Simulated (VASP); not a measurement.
# CuSn (P6_3/mmc) in VASP: single point with r2SCAN

Aim: the single point of CuSn with r2SCAN.

Program: VASP 6.6.1. These are calculated values, not measurements. Logs are shortened: lines on timing, memory, paths and dates and some standing lists are left out, and cuts for length are marked.

## 1. The cell of the first run

Symmetry: P6_3/mmc, No. 194, hexagonal system. The conventional cell has a = 4.141 Å, b = 4.141 Å, c = 5.007 Å, α = 90.00°, β = 90.00°, γ = 120.00°. Within 3.3 Å of Cu (site symmetry -3m) lie 2 Cu at 2.50 Å and 6 Sn at 2.70 Å. Sn (site symmetry -6m2) has 6 Cu at 2.70 Å and 6 Sn at 3.46 Å within 3.6 Å.

## 2. Single point, r2SCAN

POSCAR reads:

```
CuSn
1.0
    4.1414421514      0.0000000000      0.0000000000
   -2.0707210757      3.5865941114      0.0000000000
    0.0000000000      0.0000000000      5.0072493540
Cu Sn
2 2
Direct
    0.0000000000      0.0000000000      0.0000000000
    0.0000000000      0.0000000000      0.5000000000
    0.3333333333      0.6666666667      0.2500000000
    0.6666666667      0.3333333333      0.7500000000
```

INCAR.step1 reads:

```
SYSTEM = CuSn
  ALGO = Normal
  EDIFF = 1E-5
  ENCUT = 660
  GGA = PE
  GGA_COMPAT = .FALSE.
  ISMEAR = -1
  LASPH = .TRUE.
  LCHARG = .FALSE.
  LREAL = .FALSE.
  LWAVE = .TRUE.
  NBANDS = 33
  NELM = 120
  PREC = Accurate
  SIGMA = 0.1
```

INCAR.step2 reads:

```
SYSTEM = CuSn
  ALGO = Normal
  EDIFF = 1E-6
  ENCUT = 660
  GGA_COMPAT = .FALSE.
  ISIF = 2
  ISMEAR = -1
  ISTART = 1
  LASPH = .TRUE.
  LCHARG = .TRUE.
  LELF = .TRUE.
  LMIXTAU = .TRUE.
  LREAL = .FALSE.
  LVHAR = .TRUE.
  LWAVE = .FALSE.
  METAGGA = R2SCAN
  NBANDS = 33
  NELM = 120
  PREC = Accurate
  SIGMA = 0.1
```

KPOINTS reads:

```
k-points
0
G
  9 9 7
  0 0 0
```

Potentials or basis: VASP PAW PBE potentials, release 64 (Cu, Sn_d).

Started as:

```console
cat potpaw_PBE.64/Cu/POTCAR potpaw_PBE.64/Sn_d/POTCAR > POTCAR
cp INCAR.step1 INCAR
mpirun -np 1 vasp_std > vasp.out
cp INCAR.step2 INCAR
mpirun -np 1 vasp_std > vasp.out
```

OUTCAR:

```text
SYSTEM = CuSn
   EDIFF = 1E-6
   ENCUT = 660
   ISIF = 2
   ISMEAR = -1
   ISTART = 1
   LASPH = .TRUE.
   LREAL = .FALSE.
   METAGGA = R2SCAN
   NELM = 120
   PREC = Accurate

 ion  position               nearest neighbor table
   1  0.000  0.000  0.000-   2 2.50   2 2.50   4 2.70   3 2.70   3 2.70   4 2.70   4 2.70   3 2.70

   2  0.000  0.000  0.500-   1 2.50   1 2.50   4 2.70   3 2.70   3 2.70   4 2.70   4 2.70   3 2.70

   3  0.333  0.667  0.250-   1 2.70   2 2.70   1 2.70   2 2.70   1 2.70   2 2.70   4 3.46   4 3.46
                             4 3.46   4 3.46   4 3.46   4 3.46
   4  0.667  0.333  0.750-   1 2.70   2 2.70   1 2.70   2 2.70   1 2.70   2 2.70   3 3.46   3 3.46
                             3 3.46   3 3.46   3 3.46   3 3.46

  LATTYP: Found a hexagonal cell.
 ALAT       =     4.1414421514
 C/A-ratio  =     1.2090593496

  Lattice vectors:

 A1 = (   4.1414421514,   0.0000000000,   0.0000000000)
 A2 = (  -2.0707210757,   3.5865941114,   0.0000000000)
 A3 = (   0.0000000000,   0.0000000000,   5.0072493540)

Analysis of symmetry for initial positions (statically):
=====================================================================
 Subroutine PRICEL returns:
 Original cell was already a primitive cell.

 Routine SETGRP: Setting up the symmetry group for a
 hexagonal supercell.

 Subroutine GETGRP returns: Found 24 space group operations
 (whereof 12 operations were pure point group operations)
 out of a pool of 24 trial point group operations.

The static configuration has the point symmetry D_3d.
 The point group associated with its full space group is D_6h.

Analysis of symmetry for dynamics (positions and initial velocities):
=====================================================================
 Subroutine PRICEL returns:
 Original cell was already a primitive cell.

 Routine SETGRP: Setting up the symmetry group for a
 hexagonal supercell.

 Subroutine GETGRP returns: Found 24 space group operations
 (whereof 12 operations were pure point group operations)
 out of a pool of 24 trial point group operations.

The dynamic configuration has the point symmetry D_3d.
 The point group associated with its full space group is D_6h.

 Subroutine INISYM returns: Found 24 space group operations
 (whereof 12 operations are pure point group operations),
 and found     1 'primitive' translations

----------------------------------------------------------------------------------------

                                     Primitive cell

  volume of cell :      74.3760
[... 88 lines left out ...]
   LNONCOLLINEAR =      F non collinear calculations
   LSORBIT =      F    spin-orbit coupling
   LASPH  =      T    aspherical Exc in radial PAW
   ENCUT  =  660.0 eV  48.51 Ry    6.96 a.u.   8.68  8.68 10.49*2*pi/ulx,y,z
   NELM   =    120;   NELMIN=  2; NELMDL=  0     # of ELM steps
   EDIFF  = 0.1E-05   stopping-criterion for ELM
   LREAL  =      F    real-space projection
   EDIFFG = 0.1E-04   stopping-criterion for IOM
   NSW    =      0    number of steps for IOM
   IBRION =     -1    ionic relax: 0-MD 1-quasi-New 2-CG
   NFREE  =      0    steps in history (QN), initial steepest desc. (CG)
   ISIF   =      2    stress and relaxation
   ISYM   =      2    0-nonsym 1-usesym 2-fastsym
   POTIM  = 0.5000    time-step for ionic-motion
   TEBEG  =    0.0;   TEEND  =   0.0 temperature during run
   PSTRESS=    0.0 pullay stress
   NELECT =      50.0000    total number of electrons
   NUPDOWN=      -1.0000    fix difference up-down
   EMIN   =  10.00;   EMAX   =-10.00  energy-range for DOS
   EFERMI =   0.00;   METHOD = LEGACY
   ISMEAR =    -1;   SIGMA  =   0.10  broadening in eV -4-tet -1-fermi 0-gaus
   EFERMI_NEDOS =   21; number of points for ismear=-14 and -15
   IALGO  =     38    algorithm
   IMIX   =      4    mixing-type and parameters
     AMIX     =   0.40;   BMIX     =  1.00
     AMIX_MAG =   1.60;   BMIX_MAG =  1.00
  volume/ion in A,a.u.               =      18.59       125.48
  Fermi-wavevector in a.u.,A,eV,Ry     =   1.434125  2.710104 27.983318  2.056716
  Thomas-Fermi vector in A             =   2.553568
   LORBIT       =      0    0 simple, 1 ext, 2 COOP (PROOUT), +10 PAW based schemes
   METAGGA = R2SCAN    functional components
   LHFCALC =     F    Hartree Fock is set to
   AEXX    =    0.0000 exact exchange contribution
   IVDW    =     0    specifies the selected vdW correction
   LEPSILON=     F    determine dielectric tensor
   LRPA    =     F    only Hartree local field effects (RPA)
 non-spin polarized calculation
  energy-cutoff  :      660.00
  volume of cell :       74.38
 maximum number of plane-waves:      2885
 NGX is ok and might be reduce to    36
   NGX = 17   NGY = 17   NGZ = 21

 number of electron      49.9999978 magnetization

 Free energy of the ion-electron system (eV)
  ---------------------------------------------------
  ext. energy  EPLUGINS =         0.00000000
  ---------------------------------------------------
  free energy    TOTEN  =       -71.13500422 eV

  energy without entropy =      -71.10213445  energy(sigma->0) =      -71.11856934

 E-fermi :   8.3532     XC(G=0): -12.2260

 val. band max:        8.3404485872   @ k =   0.2222   0.0000   0.2857
 cond. band min:       8.4714428055   @ k =   0.3333   0.0000   0.4286
 fundamental gap:      0.1309942183
 Fermi energy:         8.3531797829

 k-point     1 :       0.0000    0.0000    0.0000
  band No.  band energies     occupation
      1     -13.7926      2.00000
      2     -13.7926      2.00000
      3     -13.7555      2.00000
      4     -13.7128      2.00000
      5     -13.7128      2.00000
      6     -13.7060      2.00000
[... 853 lines left out ...]
     32      16.3788      0.00000
     33      18.9840      0.00000

 [... further k-points ...]
[... 5 lines left out ...]
  --------------------------------------------------------------------------------------
  -------------------------------------------------------------------------------------
  Total        0.1240701      0.1240701      0.1382626      0.0000000     -0.0000000      0.0000000
  in kB        2.6726659      2.6726659      2.9783948      0.0000000     -0.0000000      0.0000000
  external PRESSURE =       2.7745755 kB  Pullay stress =       0.0000000 kB

 VOLUME and BASIS-vectors are now :
 -----------------------------------------------------------------------------
  energy-cutoff  :      660.00
  volume of cell :       74.38
      direct lattice vectors                 reciprocal lattice vectors
     4.141442151  0.000000000  0.000000000     0.241461782  0.139408025  0.000000000
    -2.070721076  3.586594111  0.000000000     0.000000000  0.278816049  0.000000000
     0.000000000  0.000000000  5.007249354     0.000000000  0.000000000  0.199710446

 POSITION                                       TOTAL-FORCE (eV/Angst)
 -----------------------------------------------------------------------------------
      0.00000      0.00000      0.00000         0.000000      0.000000      0.000000
      0.00000      0.00000      2.50362         0.000000      0.000000      0.000000
     -0.00000      2.39106      1.25181        -0.000000      0.000000     -0.000000
      2.07072      1.19553      3.75544         0.000000     -0.000000     -0.000000
 -----------------------------------------------------------------------------------
    total drift:                               -0.000000      0.000000     -0.000000

  FREE ENERGIE OF THE ION-ELECTRON SYSTEM (eV)
  ---------------------------------------------------
  free  energy   TOTEN  =       -71.1350042240 eV

  energy  without entropy=      -71.1021344532  energy(sigma->0) =      -71.11856934
```

OUTCAR.step1:

```text
SYSTEM = CuSn
   EDIFF = 1E-5
   ENCUT = 660
   GGA = PE
   ISMEAR = -1
   LASPH = .TRUE.
   LREAL = .FALSE.
   NELM = 120
[... 1097 lines left out ...]
      0.00000      0.00000      2.50362         0.000000      0.000000     -0.000000
     -0.00000      2.39106      1.25181         0.000000     -0.000000      0.000000
      2.07072      1.19553      3.75544        -0.000000      0.000000      0.000000
 -----------------------------------------------------------------------------------
    total drift:                               -0.000000      0.000000     -0.000000

  FREE ENERGIE OF THE ION-ELECTRON SYSTEM (eV)
  ---------------------------------------------------
  free  energy   TOTEN  =       -15.2385487646 eV

  energy  without entropy=      -15.2031696960  energy(sigma->0) =      -15.22085923
```

Wall time 3.4 min (1 thread of Intel Xeon 6975P-C (Granite Rapids), shared host); peak memory 0.33 GiB.

What came out:

```
Free energy            : -71.1350 eV
Pressure               : 0.3 GPa
Band gap on the k mesh : zero (band 25 reaches 10.52 eV, above the bottom of band 26 at 5.93 eV)
```

Caveat: the PAW data sets were made with another functional, which shifts forces and pressure a little; spin-orbit coupling is left out, which moves the levels of the heavy elements.
